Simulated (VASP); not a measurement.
# BaIBr (Pnma) in VASP: single point with PBEsol

Aim: the single point of BaIBr with PBEsol.

All numbers are computed with VASP 6.6.1; they aren't measurements. Logs are shortened: lines on timing, memory, paths and dates and some standing lists are left out, and cuts for length are marked.

## 1. The cell of the first run

Symmetry: Pnma, No. 62, orthorhombic system. Conventional cell: a = 8.814 Å, b = 5.124 Å, c = 10.192 Å, α = 90.00°, β = 90.00°, γ = 90.00°. Ba (site symmetry m) has 4 Br at 3.31 to 3.34 Å and 5 I at 3.67 to 3.76 Å within 4.4 Å. Within 4.8 Å of I (site symmetry m) lie 5 Ba at 3.67 to 3.76 Å and 6 Br at 4.00 to 4.19 Å and 4 I at 4.31 to 4.71 Å. Within 4.4 Å of Br (site symmetry m) lie 4 Ba at 3.31 to 3.34 Å and 2 Br at 3.85 Å and 6 I at 4.00 to 4.19 Å.

## 2. Single point, PBEsol

Input file INCAR:

```
PREC = Accurate
ENCUT = 520
EDIFF = 1E-7
ISMEAR = 0
SIGMA = 0.01
LREAL = False
LASPH = True
NELM = 60
ALGO = Normal
ISIF = 2
LWAVE = False
LCHARG = False
GGA = PS
NBANDS = 60
LUSENCCL = False
```

Input file KPOINTS:

```
regular mesh
0
Gamma
  2 2 1
```

Input file POSCAR:

```
BaIBr
1.0
    8.8144603900      0.0000000000      0.0000000000
    0.0000000000      5.1242910300      0.0000000000
    0.0000000000      0.0000000000     10.1916783900
Ba I Br
4 4 4
Direct
    0.7288245400      0.2500000000      0.3751370300
    0.2711754600      0.7500000000      0.6248629700
    0.7711754600      0.7500000000      0.8751370300
    0.2288245400      0.2500000000      0.1248629700
    0.4716105600      0.2500000000      0.8317765500
    0.5283894400      0.7500000000      0.1682234500
    0.0283894400      0.7500000000      0.3317765500
    0.9716105600      0.2500000000      0.6682234500
    0.8564719000      0.2500000000      0.0666858500
    0.1435281000      0.7500000000      0.9333141500
    0.6435281000      0.7500000000      0.5666858500
    0.3564719000      0.2500000000      0.4333141500
```

Potentials or basis: VASP PAW PBE potentials, release 64 (Ba_sv, I, Br).

Launch:

```
> cat potpaw_PBE.64/Ba_sv/POTCAR potpaw_PBE.64/I/POTCAR potpaw_PBE.64/Br/POTCAR > POTCAR
> mpirun -np 1 vasp_std > vasp.out
```

OUTCAR:

```text
PREC = Accurate
   ENCUT = 520
   EDIFF = 1E-7
   ISMEAR = 0
   LREAL = False
   LASPH = True
   NELM = 60
   ISIF = 2
   GGA = PS

 ion  position               nearest neighbor table
   1  0.729  0.250  0.375-  11 3.31  11 3.31  12 3.34   9 3.34   8 3.67   7 3.71   7 3.71   6 3.76
                             6 3.76
   2  0.271  0.750  0.625-  12 3.31  12 3.31  11 3.34  10 3.34   7 3.67   8 3.71   8 3.71   5 3.76
                             5 3.76
   3  0.771  0.750  0.875-   9 3.31   9 3.31  10 3.34  11 3.34   6 3.67   5 3.71   5 3.71   8 3.76
                             8 3.76
   4  0.229  0.250  0.125-  10 3.31  10 3.31   9 3.34  12 3.34   5 3.67   6 3.71   6 3.71   7 3.76
                             7 3.76
   5  0.472  0.250  0.832-   4 3.67   3 3.71   3 3.71   2 3.76   2 3.76
   6  0.528  0.750  0.168-   3 3.67   4 3.71   4 3.71   1 3.76   1 3.76
   7  0.028  0.750  0.332-   2 3.67   1 3.71   1 3.71   4 3.76   4 3.76
   8  0.972  0.250  0.668-   1 3.67   2 3.71   2 3.71   3 3.76   3 3.76
   9  0.856  0.250  0.067-   3 3.31   3 3.31   4 3.34   1 3.34
  10  0.144  0.750  0.933-   4 3.31   4 3.31   3 3.34   2 3.34
  11  0.644  0.750  0.567-   1 3.31   1 3.31   2 3.34   3 3.34
  12  0.356  0.250  0.433-   2 3.31   2 3.31   1 3.34   4 3.34

  LATTYP: Found a simple orthorhombic cell.
 ALAT       =     5.1242910300
 B/A-ratio  =     1.7201326658
 C/A-ratio  =     1.9888953087

  Lattice vectors:

 A1 = (   0.0000000000,  -5.1242910300,   0.0000000000)
 A2 = (   8.8144603900,   0.0000000000,   0.0000000000)
 A3 = (   0.0000000000,   0.0000000000,  10.1916783900)

Analysis of symmetry for initial positions (statically):
=====================================================================
 Subroutine PRICEL returns:
 Original cell was already a primitive cell.

 Routine SETGRP: Setting up the symmetry group for a
 simple orthorhombic supercell.

 Subroutine GETGRP returns: Found  8 space group operations
 (whereof  2 operations were pure point group operations)
 out of a pool of  8 trial point group operations.

The static configuration has the point symmetry S_2 .
 The point group associated with its full space group is D_2h.

Analysis of symmetry for dynamics (positions and initial velocities):
=====================================================================
 Subroutine PRICEL returns:
 Original cell was already a primitive cell.

 Routine SETGRP: Setting up the symmetry group for a
 simple orthorhombic supercell.

 Subroutine GETGRP returns: Found  8 space group operations
 (whereof  2 operations were pure point group operations)
 out of a pool of  8 trial point group operations.

The dynamic configuration has the point symmetry S_2 .
 The point group associated with its full space group is D_2h.

 Subroutine INISYM returns: Found  8 space group operations
 (whereof  2 operations are pure point group operations),
 and found     1 'primitive' translations

----------------------------------------------------------------------------------------

                                     Primitive cell

  volume of cell :     460.3363

  direct lattice vectors                    reciprocal lattice vectors
     8.814460390  0.000000000  0.000000000     0.113449940  0.000000000  0.000000000
     0.000000000  5.124291030  0.000000000     0.000000000  0.195148947  0.000000000
     0.000000000  0.000000000 10.191678390     0.000000000  0.000000000  0.098119266

  length of vectors
     8.814460390  5.124291030 10.191678390     0.113449940  0.195148947  0.098119266

  position of ions in fractional coordinates (direct lattice)
     0.728824540  0.250000000  0.375137030
     0.271175460  0.750000000  0.624862970
     0.771175460  0.750000000  0.875137030
     0.228824540  0.250000000  0.124862970
     0.471610560  0.250000000  0.831776550
     0.528389440  0.750000000  0.168223450
     0.028389440  0.750000000  0.331776550
     0.971610560  0.250000000  0.668223450
     0.856471900  0.250000000  0.066685850
     0.143528100  0.750000000  0.933314150
     0.643528100  0.750000000  0.566685850
     0.356471900  0.250000000  0.433314150

  ion indices of the primitive-cell ions
   primitive index   ion index
                 1           1
                 2           2
                 3           3
                 4           4
                 5           5
                 6           6
                 7           7
                 8           8
                 9           9
                10          10
                11          11
                12          12

----------------------------------------------------------------------------------------

 KPOINTS: regular mesh

Automatic generation of k-mesh.
 Grid dimensions read from file:
 generate k-points for:    2    2    1

 Generating k-lattice:

  Cartesian coordinates                     Fractional coordinates (reciprocal lattice)
     0.056724970  0.000000000  0.000000000     0.500000000  0.000000000  0.000000000
     0.000000000  0.097574474  0.000000000     0.000000000  0.500000000  0.000000000
     0.000000000  0.000000000  0.098119266     0.000000000  0.000000000  1.000000000

  Length of vectors
     0.056724970  0.097574474  0.098119266

  Shift w.r.t. Gamma in fractional coordinates (k-lattice)
     0.000000000  0.000000000  0.000000000

 Subroutine IBZKPT returns following result:
 ===========================================

 Found      4 irreducible k-points:

 Following reciprocal coordinates:
            Coordinates               Weight
  0.000000  0.000000  0.000000      1.000000
  0.500000  0.000000  0.000000      1.000000
  0.000000  0.500000  0.000000      1.000000
  0.500000  0.500000  0.000000      1.000000
   k-points           NKPTS =      4   k-points in BZ     NKDIM =      4   number of bands    NBANDS=     60
   number of dos      NEDOS =    301   number of ions     NIONS =     12
   total plane-waves  NPLWV = 224000
   dimension x,y,z NGX =    70 NGY =   40 NGZ =   80
   dimension x,y,z NGXF=   140 NGYF=   80 NGZF=  160
   ions per type =               4   4   4
   NGX,Y,Z   is equivalent  to a cutoff of  13.20, 12.98, 13.05 a.u.
   NGXF,Y,Z  is equivalent  to a cutoff of  26.40, 25.95, 26.10 a.u.
 SYSTEM =  unknown system
   PREC   = accura    normal or accurate (medium, high low for compatibility)
   ISTART =      0    job   : 0-new  1-cont  2-samecut
   ICHARG =      2    charge: 1-file 2-atom 10-const
   ISPIN  =      1    spin polarized calculation?
   LNONCOLLINEAR =      F non collinear calculations
   LSORBIT =      F    spin-orbit coupling
   LASPH  =      T    aspherical Exc in radial PAW
   ENCUT  =  520.0 eV  38.22 Ry    6.18 a.u.  16.39  9.53 18.95*2*pi/ulx,y,z
   NELM   =     60;   NELMIN=  2; NELMDL= -5     # of ELM steps
   EDIFF  = 0.1E-06   stopping-criterion for ELM
   LREAL  =      F    real-space projection
   EDIFFG = 0.1E-05   stopping-criterion for IOM
   NSW    =      0    number of steps for IOM
   IBRION =     -1    ionic relax: 0-MD 1-quasi-New 2-CG
   NFREE  =      0    steps in history (QN), initial steepest desc. (CG)
   ISIF   =      2    stress and relaxation
   ISYM   =      2    0-nonsym 1-usesym 2-fastsym
   POTIM  = 0.5000    time-step for ionic-motion
   TEBEG  =    0.0;   TEEND  =   0.0 temperature during run
   PSTRESS=    0.0 pullay stress
   NELECT =      96.0000    total number of electrons
   NUPDOWN=      -1.0000    fix difference up-down
   EMIN   =  10.00;   EMAX   =-10.00  energy-range for DOS
   EFERMI =   0.00;   METHOD = LEGACY
   ISMEAR =     0;   SIGMA  =   0.01  broadening in eV -4-tet -1-fermi 0-gaus
   EFERMI_NEDOS =   21; number of points for ismear=-14 and -15
   IALGO  =     38    algorithm
   IMIX   =      4    mixing-type and parameters
     AMIX     =   0.40;   BMIX     =  1.00
     AMIX_MAG =   1.60;   BMIX_MAG =  1.00
  volume/ion in A,a.u.               =      38.36       258.88
  Fermi-wavevector in a.u.,A,eV,Ry     =   0.970823  1.834590 12.823461  0.942498
  Thomas-Fermi vector in A             =   2.100990
   LORBIT       =      0    0 simple, 1 ext, 2 COOP (PROOUT), +10 PAW based schemes
   GGA     = PS    functional components
   LHFCALC =     F    Hartree Fock is set to
   AEXX    =    0.0000 exact exchange contribution
   IVDW    =     0    specifies the selected vdW correction
   LEPSILON=     F    determine dielectric tensor
   LRPA    =     F    only Hartree local field effects (RPA)
 non-spin polarized calculation
 Gauss-broadening in eV      SIGMA  =   0.01
  energy-cutoff  :      520.00
  volume of cell :      460.34
 maximum number of plane-waves:     12400
 NGX is ok and might be reduce to    70
   NGX = 33   NGY = 19   NGZ = 37

 number of electron      95.9999997 magnetization

 Free energy of the ion-electron system (eV)
  ---------------------------------------------------
  ext. energy  EPLUGINS =         0.00000000
  ---------------------------------------------------
  free energy    TOTEN  =       -47.35052503 eV

  energy without entropy =      -47.35052503  energy(sigma->0) =      -47.35052503

 E-fermi :   1.3205     XC(G=0):  -8.5067

 val. band max:        1.2393414296   @ k =   0.0000   0.0000   0.0000
 cond. band min:       4.6431280722   @ k =   0.0000   0.0000   0.0000
 fundamental gap:      3.4037866426
 Fermi energy:         1.3205133261

 k-point     1 :       0.0000    0.0000    0.0000
  band No.  band energies     occupation
      1     -25.2900      2.00000
      2     -25.2853      2.00000
      3     -25.2846      2.00000
      4     -25.2841      2.00000
      5     -12.5110      2.00000
      6     -12.2857      2.00000
[... 52 lines left out ...]
     59       6.3295      0.00000
     60       6.3692      0.00000

 k-point     2 :       0.5000    0.0000    0.0000
  band No.  band energies     occupation
      1     -25.2874      2.00000
      2     -25.2874      2.00000
      3     -25.2846      2.00000
      4     -25.2846      2.00000
      5     -12.4367      2.00000
      6     -12.4367      2.00000
[... 52 lines left out ...]
     59       6.4844      0.00000
     60       6.4883      0.00000

 k-point     3 :       0.0000    0.5000    0.0000
  band No.  band energies     occupation
      1     -25.2844      2.00000
      2     -25.2844      2.00000
      3     -25.2813      2.00000
      4     -25.2813      2.00000
      5     -12.3476      2.00000
      6     -12.3476      2.00000
[... 52 lines left out ...]
     59       6.8625      0.00000
     60       6.8774      0.00000

 k-point     4 :       0.5000    0.5000    0.0000
  band No.  band energies     occupation
      1     -25.2828      2.00000
      2     -25.2828      2.00000
      3     -25.2828      2.00000
      4     -25.2828      2.00000
      5     -12.3195      2.00000
      6     -12.3195      2.00000
[... 52 lines left out ...]
     59       6.6534      0.00000
     60       6.6535      0.00000

------------------------ aborting loop because EDIFF is reached ----------------------------------------

  FORCE on cell =-STRESS in cart. coord.  units (eV):
  Direction    XX          YY          ZZ          XY          YZ          ZX
  --------------------------------------------------------------------------------------
  -------------------------------------------------------------------------------------
  Total       -4.0785731     -3.3964930     -4.2579201      0.0000000      0.0000000      0.0000000
  in kB      -14.1952682    -11.8213228    -14.8194764      0.0000000      0.0000000      0.0000000
  external PRESSURE =     -13.6120225 kB  Pullay stress =       0.0000000 kB

 VOLUME and BASIS-vectors are now :
 -----------------------------------------------------------------------------
  energy-cutoff  :      520.00
  volume of cell :      460.34
      direct lattice vectors                 reciprocal lattice vectors
     8.814460390  0.000000000  0.000000000     0.113449940  0.000000000  0.000000000
     0.000000000  5.124291030  0.000000000     0.000000000  0.195148947  0.000000000
     0.000000000  0.000000000 10.191678390     0.000000000  0.000000000  0.098119266

 POSITION                                       TOTAL-FORCE (eV/Angst)
 -----------------------------------------------------------------------------------
      6.42420      1.28107      3.82328        -0.002637     -0.000000      0.038758
      2.39027      3.84322      6.36840         0.002637      0.000000     -0.038758
      6.79750      3.84322      8.91912         0.002637      0.000000      0.038758
      2.01696      1.28107      1.27256        -0.002637     -0.000000     -0.038758
      4.15699      1.28107      8.47720         0.018289     -0.000000      0.003570
      4.65747      3.84322      1.71448        -0.018289     -0.000000     -0.003570
      0.25024      3.84322      3.38136        -0.018289     -0.000000      0.003570
      8.56422      1.28107      6.81032         0.018289     -0.000000     -0.003570
      7.54934      1.28107      0.67964         0.023471     -0.000000     -0.004108
      1.26512      3.84322      9.51204        -0.023471      0.000000      0.004108
      5.67235      3.84322      5.77548        -0.023471      0.000000     -0.004108
      3.14211      1.28107      4.41620         0.023471      0.000000      0.004108
 -----------------------------------------------------------------------------------
    total drift:                                0.000000     -0.000000      0.000000

  FREE ENERGIE OF THE ION-ELECTRON SYSTEM (eV)
  ---------------------------------------------------
  free  energy   TOTEN  =       -47.3505250250 eV

  energy  without entropy=      -47.3505250250  energy(sigma->0) =      -47.35052503
```

Wall time 47 s (1 × NVIDIA H100 80GB with 1 thread of AMD EPYC 7R13 (Zen 3), shared host); peak memory 1.5 GiB.

What came out:

```yaml
Free_energy: -47.3505 eV
Pressure: -1.4 GPa
Largest_force: 0.039 eV/Å
Band_gap_on_the_k_mesh: 3.40 eV
```

Forces on the atoms (eV/Å):
```
Ba  -0.003  0.000  0.039
Ba   0.003  0.000 -0.039
Ba   0.003  0.000  0.039
Ba  -0.003  0.000 -0.039
I    0.018  0.000  0.004
I   -0.018  0.000 -0.004
I   -0.018  0.000  0.004
I    0.018  0.000 -0.004
Br   0.023  0.000 -0.004
Br  -0.023  0.000  0.004
Br  -0.023  0.000 -0.004
Br   0.023  0.000  0.004
```

Caveat: the k points lie up to 0.62 Å⁻¹ apart; the PAW data sets were made with another functional, which shifts forces and pressure a little; spin-orbit coupling is left out, which moves the levels of the heavy elements. A k mesh can miss the band edges.
